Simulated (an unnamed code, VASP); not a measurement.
# CoP3 in two plane-wave programs, part 2 of 2

Aim: how closely do two programs agree when they are given the same cell, functional and k mesh? The cell is taken from a series of runs on this material, whose earlier steps may have relaxed, scaled, displaced or heated it; both programs get it as it stands.

VASP 6.6.1 and the unnamed code.

So far: Starting point; the unnamed code: relaxation of cell and atoms, BLYP with D3(BJ).

### 3. VASP: relaxation of cell and atoms, BLYP with D3(BJ)

Level of this step: BLYP with D3(BJ), no spin polarisation; plane waves and PAW (Co, P) (VASP).

The same cell, functional (in two slightly different forms), mesh and smearing now go to VASP, with its own data sets.

Lines of VASP's logs that name or quote its potential files are left out.

Input file INCAR:

```
SYSTEM = CoP3
PREC = Accurate
ENCUT = 600
EDIFF = 1E-07
NELM = 120
ISMEAR = 0
SIGMA = 0.1
LREAL = .FALSE.
ALGO = Normal
GGA = B5
ALDAX = 1
AGGAX = 1
AGGAC = 1
ALDAC = 0
IVDW = 12
VDW_S6 = 1
VDW_S8 = 2.6996
VDW_A1 = 0.4298
VDW_A2 = 4.2359
NBANDS = 64
LASPH = .TRUE.
LORBIT = 11
LWAVE = .FALSE.
LCHARG = .FALSE.
ISIF = 3
IBRION = 2
NSW = 80
EDIFFG = -0.005
GGA_COMPAT = .FALSE.
NELMIN = 4
KPAR = 4
```

Input file POSCAR:

```
CoP3
1.0
   -3.8556000000      3.8556000000      3.8556000000
    3.8556000000     -3.8556000000      3.8556000000
    3.8556000000      3.8556000000     -3.8556000000
Co P
4 12
Direct
    0.5000000000      0.5000000000      0.5000000000
    0.0000000000      0.0000000000      0.5000000000
    0.5000000000      0.0000000000      0.0000000000
    0.0000000000      0.5000000000      0.0000000000
    0.4940799097      0.1451299409      0.3489499689
    0.7961799720      0.1451299409      0.6510500311
    0.5059200903      0.8548700591      0.6510500311
    0.2038200280      0.8548700591      0.3489499689
    0.3489499689      0.4940799097      0.1451299409
    0.6510500311      0.7961799720      0.1451299409
    0.6510500311      0.5059200903      0.8548700591
    0.3489499689      0.2038200280      0.8548700591
    0.1451299409      0.3489499689      0.4940799097
    0.1451299409      0.6510500311      0.7961799720
    0.8548700591      0.6510500311      0.5059200903
    0.8548700591      0.3489499689      0.2038200280
```

Input file KPOINTS:

```
Automatic mesh
0
Gamma
6 6 6
0 0 0
```

Potentials, in the order of the species: Co and P (PBE family, release 64).

Run with:

```
> mpirun -np 4 vasp_std
```

Numbers of over 12 decimals in the logs are rounded to 6 here.

The program printed:

```text
[banner, memory and clock lines left out]
running    4 mpi-ranks, on    1 nodes
 distrk:  each k-point on    1 cores,    4 groups
 distr:  one band on    1 cores,    1 groups

 POSCAR found type information on POSCAR CoP
 POSCAR found :  2 types and      16 ions
|                                                                             |
|               ----> ADVICE to this user running VASP <----                  |
|                                                                             |
|     You enforced a specific xc type in the INCAR file but a different       |
|     [... a line on the potential file left out ...]
|     I HOPE YOU KNOW WHAT YOU ARE DOING!                                     |
|                                                                             |

 LDA part: xc-table for (Slater(with rela. corr.)+VWN5), standard interpolation
 POSCAR, INCAR and KPOINTS ok, starting setup
 FFT: planning ... GRIDC
 FFT: planning ... GRID_SOFT
 FFT: planning ... GRID
 WAVECAR not read
 entering main loop
       N       E                     dE             d eps       ncg     rms          rms(c)
DAV:   1     0.828268683940E+03    0.82827E+03   -0.43174E+04  2304   0.166E+03
DAV:   2     0.200981334852E+02   -0.80817E+03   -0.76685E+03  2320   0.391E+02
DAV:   3    -0.858420703074E+02   -0.10594E+03   -0.97467E+02  2864   0.145E+02
DAV:   4    -0.926834705579E+02   -0.68414E+01   -0.67254E+01  2920   0.368E+01
DAV:   5    -0.930108012108E+02   -0.32733E+00   -0.32650E+00  3280   0.752E+00    0.317E+01
DAV:   6    -0.118939697026E+03   -0.25929E+02   -0.17662E+02  3104   0.154E+02    0.507E+01
DAV:   7    -0.851321878674E+02    0.33808E+02   -0.76891E+01  2904   0.125E+02    0.111E+01
DAV:   8    -0.868079459470E+02   -0.16758E+01   -0.26615E+01  3472   0.256E+01    0.831E+00
DAV:   9    -0.863287388402E+02    0.47921E+00   -0.22916E+00  3104   0.173E+01    0.254E+00
DAV:  10    -0.863263261433E+02    0.24127E-02   -0.14820E-01  2904   0.237E+00    0.137E+00
DAV:  11    -0.863224300213E+02    0.38961E-02   -0.15122E-02  3104   0.559E-01    0.554E-01
DAV:  12    -0.863222671559E+02    0.16287E-03   -0.19421E-03  2840   0.221E-01    0.351E-01
DAV:  13    -0.863217659702E+02    0.50119E-03   -0.10028E-03  3600   0.385E-01    0.470E-02
DAV:  14    -0.863217900547E+02   -0.24084E-04   -0.23363E-04  2632   0.625E-02    0.189E-02
DAV:  15    -0.863217918088E+02   -0.17541E-05   -0.56665E-06  3592   0.147E-02    0.736E-03
DAV:  16    -0.863217923419E+02   -0.53316E-06   -0.78059E-07  2688   0.525E-03    0.313E-03
DAV:  17    -0.863217924733E+02   -0.13144E-06   -0.11607E-07  1600   0.216E-03    0.115E-03
DAV:  18    -0.863217926435E+02   -0.17018E-06   -0.11711E-07  1592   0.132E-03    0.723E-04
DAV:  19    -0.863217926240E+02    0.19565E-07   -0.17917E-08  1584   0.964E-04
   1 F= -.10181063E+03 E0= -.10180985E+03  d E =-.101811E+03
[...]
2 F= -.10182335E+03 E0= -.10182261E+03  d E =-.127292E-01
[...]
3 F= -.10182689E+03 E0= -.10182614E+03  d E =-.162684E-01
 curvature:  -0.34 expect dE=-0.218E-02 dE for cont linesearch -0.339E-07
 trial: gam= 0.13470 g(F)=  0.427E-02 g(S)=  0.216E-02 ort = 0.686E-04 (trialstep = 0.937E+00)
 search vector abs. value=  0.730E-02
 bond charge predicted
       N       E                     dE             d eps       ncg     rms          rms(c)
DAV:   1    -0.861981143572E+02   -0.36770E-01   -0.21069E-01  3056   0.244E+00    0.599E-01
DAV:   2    -0.862153418206E+02   -0.17227E-01   -0.10755E-01  3384   0.404E+00    0.117E+00
DAV:   3    -0.861963510385E+02    0.18991E-01   -0.46978E-02  3080   0.309E+00    0.158E-01
DAV:   4    -0.861966232753E+02   -0.27224E-03   -0.43992E-03  2616   0.245E-01    0.127E-01
DAV:   5    -0.861965139944E+02    0.10928E-03   -0.36900E-04  3440   0.256E-01    0.550E-02
DAV:   6    -0.861964944300E+02    0.19564E-04   -0.17272E-04  3184   0.726E-02    0.230E-02
DAV:   7    -0.861964874255E+02    0.70044E-05   -0.35567E-05  3272   0.342E-02    0.123E-02
DAV:   8    -0.861964880761E+02   -0.65059E-06   -0.53562E-06  2664   0.115E-02    0.959E-03
DAV:   9    -0.861964880491E+02    0.26992E-07   -0.82875E-07  3192   0.986E-03
   4 F= -.10182988E+03 E0= -.10182914E+03  d E =-.299072E-02
 trial-energy change:   -0.002991  1 .order   -0.003077   -0.006029   -0.000125
 step:   0.9586(harm=  0.9567)  dis= 0.00499  next Energy=  -101.829886 (dE=-0.299E-02)
 reached required accuracy - stopping structural energy minimisation
```

From OUTCAR (step 3):

```text
ion  position               nearest neighbor table
   1  0.500  0.500  0.500-   5 2.23   7 2.23  13 2.23  15 2.23   9 2.23  11 2.23
   2  0.000  0.000  0.500-   6 2.23   8 2.23  10 2.23  12 2.23  13 2.23  15 2.23
   3  0.500  0.000  0.000-  10 2.23  12 2.23  14 2.23  16 2.23   5 2.23   7 2.23
   4  0.000  0.500  0.000-   6 2.23   8 2.23  14 2.23  16 2.23   9 2.23  11 2.23
   5  0.494  0.145  0.349-   1 2.23   3 2.23   8 2.24   6 2.33
   6  0.796  0.145  0.651-   2 2.23   4 2.23   7 2.24   5 2.33
   7  0.506  0.855  0.651-   1 2.23   3 2.23   6 2.24   8 2.33
   8  0.204  0.855  0.349-   2 2.23   4 2.23   5 2.24   7 2.33
   9  0.349  0.494  0.145-   1 2.23   4 2.23  12 2.24  10 2.33
  10  0.651  0.796  0.145-   2 2.23   3 2.23  11 2.24   9 2.33
  11  0.651  0.506  0.855-   1 2.23   4 2.23  10 2.24  12 2.33
  12  0.349  0.204  0.855-   2 2.23   3 2.23   9 2.24  11 2.33
  13  0.145  0.349  0.494-   1 2.23   2 2.23  16 2.24  14 2.33
  14  0.145  0.651  0.796-   3 2.23   4 2.23  15 2.24  13 2.33
  15  0.855  0.651  0.506-   1 2.23   2 2.23  14 2.24  16 2.33
  16  0.855  0.349  0.204-   3 2.23   4 2.23  13 2.24  15 2.33

  LATTYP: Found a body centered cubic cell.
 ALAT       =     7.7112000000

 Subroutine GETGRP returns: Found 24 space group operations
 (whereof 24 operations were pure point group operations)

The static configuration has the point symmetry T_h .

 Found     18 irreducible k-points:

   k-points           NKPTS =     18   k-points in BZ     NKDIM =     18   number of bands    NBANDS=     64

   dimension x,y,z NGX =    54 NGY =   54 NGZ =   54
   dimension x,y,z NGXF=   108 NGYF=  108 NGZF=  108

   ENCUT  =  600.0 eV  44.10 Ry    6.64 a.u.  13.34 13.34 13.34*2*pi/ulx,y,z

   NELECT =      96.0000    total number of electrons

 k-points in reciprocal lattice and weights: Automatic mesh
   0.00000000  0.00000000  0.00000000       0.005
   0.16666667  0.00000000  0.00000000       0.056
   0.33333333  0.00000000  0.00000000       0.056
   0.50000000  0.00000000  0.00000000       0.028
   0.16666667  0.16666667  0.00000000       0.111
   0.33333333  0.16666667  0.00000000       0.111
   0.50000000  0.00000000 -0.33333333       0.111
   0.33333333  0.33333333  0.00000000       0.037
   0.16666667  0.16666667  0.16666667       0.037
[...]
0.50000000  0.50000000  0.33333333       0.056
   0.50000000  0.50000000  0.50000000       0.005

 Edisp (eV)  -15.66555

 average (electrostatic) potential at core
       1 -79.4886       2 -79.4886       3 -79.4886       4 -79.4886       5 -80.0091
       6 -80.0091       7 -80.0091       8 -80.0091       9 -80.0091      10 -80.0091
      11 -80.0091      12 -80.0091      13 -80.0091      14 -80.0091      15 -80.0091
      16 -80.0091

 E-fermi :   9.8123

 k-point     1 :       0.0000    0.0000    0.0000
  band No.  band energies     occupation
    ...
     43       8.0053      2.00000
     44       8.0054      2.00000
     45       8.3529      2.00000
     46       8.3529      2.00000
     47       8.3906      2.00000
     48      10.0148      0.00417
     49      10.0149      0.00417
     50      10.1463      0.00000
     51      10.5566      0.00000
     52      10.5566      0.00000
    ...

 k-point     2 :       0.1667    0.0000    0.0000
  band No.  band energies     occupation
    ...
     44       7.9645      2.00000
     45       8.0061      2.00000
     46       8.0834      2.00000
     47       8.3299      2.00000
     48       9.5247      1.99995
     49       9.9535      0.04578
     50      10.1227      0.00001
     51      10.7422      0.00000
     52      10.8717      0.00000
     53      11.0747      0.00000
    ...

 k-point     3 :       0.3333    0.0000    0.0000
  band No.  band energies     occupation
    ...
     44       7.9686      2.00000
     45       8.1191      2.00000
     46       8.1792      2.00000
     47       8.2075      2.00000
     48       8.7991      2.00000
     49       9.9952      0.00967
     50      10.4052      0.00000
     51      10.8421      0.00000
     52      10.9547      0.00000
     53      11.0260      0.00000
    ...

 Edisp (eV)  -15.63340

  Total       0.07309     0.07309     0.07309    -0.00000     0.00000     0.00000
  in kB       0.51556     0.51556     0.51556    -0.00000     0.00000     0.00000
  external pressure =        0.52 kB  Pullay stress =        0.00 kB

  energy-cutoff  :      600.00
  volume of cell :      227.13
      direct lattice vectors                 reciprocal lattice vectors
    -3.843589719  3.843589719  3.843589719     0.000000000  0.130086725  0.130086725
     3.843589719 -3.843589719  3.843589719     0.130086725  0.000000000  0.130086725
     3.843589719  3.843589719 -3.843589719     0.130086725  0.130086725  0.000000000

 POSITION                                       TOTAL-FORCE (eV/Angst)
 -----------------------------------------------------------------------------------
      1.92179      1.92179      1.92179         0.000000     -0.000000     -0.000000
     -1.92179      5.76538      1.92179         0.000000     -0.000000     -0.000000
     -1.92179      1.92179      1.92179         0.000000     -0.000000     -0.000000
     -1.92179      1.92179      5.76538        -0.000000     -0.000000     -0.000000
      0.00000      2.67220      1.11376        -0.000000      0.000611     -0.002321
      0.00000      5.01498      1.11376         0.000000     -0.000611     -0.002321
      3.84359      1.17139      2.72983         0.000000     -0.000611      0.002321
      3.84359     -1.17139      2.72983        -0.000000      0.000611      0.002321
      1.11376      0.00000      2.67220        -0.002321     -0.000000      0.000611
      1.11376     -0.00000      5.01498        -0.002321      0.000000     -0.000611
      2.72983      3.84359      1.17139         0.002321     -0.000000     -0.000611
      2.72983      3.84359     -1.17139         0.002321     -0.000000      0.000611
      2.67220      1.11376      0.00000         0.000611     -0.002321     -0.000000
      5.01498      1.11376      0.00000        -0.000611     -0.002321      0.000000
      1.17139      2.72983      3.84359        -0.000611      0.002321     -0.000000
     -1.17139      2.72983      3.84359         0.000611      0.002321     -0.000000
 -----------------------------------------------------------------------------------
    total drift:                                0.000000      0.000000     -0.000000

  FREE ENERGIE OF THE ION-ELECTRON SYSTEM (eV)
  ---------------------------------------------------
  free  energy   TOTEN  =      -101.8298841796 eV

  energy  without entropy=     -101.8283982217  energy(sigma->0) =     -101.82914120

 reached required accuracy - stopping structural energy minimisation

 total charge
# of ion       s       p       d       tot
------------------------------------------
    1        0.505   0.779   7.512   8.796
    2        0.505   0.779   7.512   8.796
    3        0.505   0.779   7.512   8.796
    4        0.505   0.779   7.512   8.796
    5        1.056   1.429   0.000   2.486
    6        1.056   1.429   0.000   2.486
    7        1.056   1.429   0.000   2.486
    8        1.056   1.429   0.000   2.486
    9        1.056   1.429   0.000   2.486
   10        1.056   1.429   0.000   2.486
   11        1.056   1.429   0.000   2.486
   12        1.056   1.429   0.000   2.486
   13        1.056   1.429   0.000   2.486
   14        1.056   1.429   0.000   2.486
   15        1.056   1.429   0.000   2.486
   16        1.056   1.429   0.000   2.486
--------------------------------------------------
tot         14.696  20.268  30.047  65.011

[... 3 further parts left out ...]
```

CONTCAR:

```
CoP3
   1.00000000000000
    -3.8435897190964705    3.8435897190964705    3.8435897190964705
     3.8435897190964705   -3.8435897190964705    3.8435897190964705
     3.8435897190964705    3.8435897190964705   -3.8435897190964705
  Co              P
     4    12
Direct
     0.5000000000000000    0.5000000000000000    0.5000000000000000
     1.0000000000000000    0.0000000000000000    0.5000000000000000
     0.5000000000000000    0.0000000000000000    0.0000000000000000
     1.0000000000000000    0.5000000000000000    0.0000000000000000
     0.4925035917112935    0.1448859639676367    0.3476176278436586
     0.7972683361239781    0.1448859639676367    0.6523823721563414
     0.5074964082887065    0.8551140360323632    0.6523823721563414
     0.2027316638760219    0.8551140360323632    0.3476176278436586
     0.3476176278436586    0.4925035917112935    0.1448859639676367
     0.6523823721563414    0.7972683361239781    0.1448859639676367
     0.6523823721563414    0.5074964082887065    0.8551140360323632
     0.3476176278436586    0.2027316638760219    0.8551140360323632
     0.1448859639676367    0.3476176278436586    0.4925035917112935
     0.1448859639676367    0.6523823721563414    0.7972683361239781
     0.8551140360323632    0.6523823721563414    0.5074964082887065
     0.8551140360323632    0.3476176278436586    0.2027316638760219
```

This run has no spin polarisation, so a moment on Co, if there is one, isn't seen. The run keeps the 24 symmetry operations of its start, so it cannot find a distortion of lower symmetry.

### 4. Side by side

Known differences besides the potentials themselves: the data sets hold 128 valence electrons in the unnamed code (on its default PAW (the set named soft_2) files) and 96 in VASP; the cutoff is 420 eV in the unnamed code and 600 eV in VASP; the unnamed code makes its cores anew for this functional, VASP keeps those of its PBE data sets; VASP's log shows a relativistic correction to its local exchange, the unnamed code's none; the unnamed code adds a Pulay correction to the stress that steers its cell, VASP none. Total energies have different zeros and are not compared.

The two programs side by side:

```tsv
quantity	unnamed code	VASP	difference
volume (Å³)	226.92	227.13	-0.09 %
edge a after relaxation, in the typed setting (Å)	6.655	6.657	-0.03 %
```

### 5. Summary of results

```json
{"difference in volume (relaxation of cell and atoms, BLYP with D3(BJ))": "-0.092 %"}
```

The difference in volume is -0.092 % (relaxation of cell and atoms, BLYP with D3(BJ)), within the 1.2 % picked in this series as the mark of a large difference, as far as the stopping tolerances let one tell. The data sets hold unlike numbers of valence electrons (128 in the unnamed code and 96 in VASP), so part of the differences may come from the potentials. 1 further pair of this series is not shown here. Such differences can come from data sets, numerical settings and the points named under the comparisons, not from the functional's error against experiment.

[Lines on the potential files, build, host, timing and source positions are cut from VASP's logs without a mark.]

[Logs are printed without paths, hosts, clocks, repeated set-up lines and the standing remarks that a program may print on its own settings, such as how far it seeks lower states.]

[Hosts, paths, dates, database ids (printed as entryN), source tags and the programs' standing remarks are cut or masked in the printed files.]

[VASP runs that did not converge can be left out without a line of their own.]
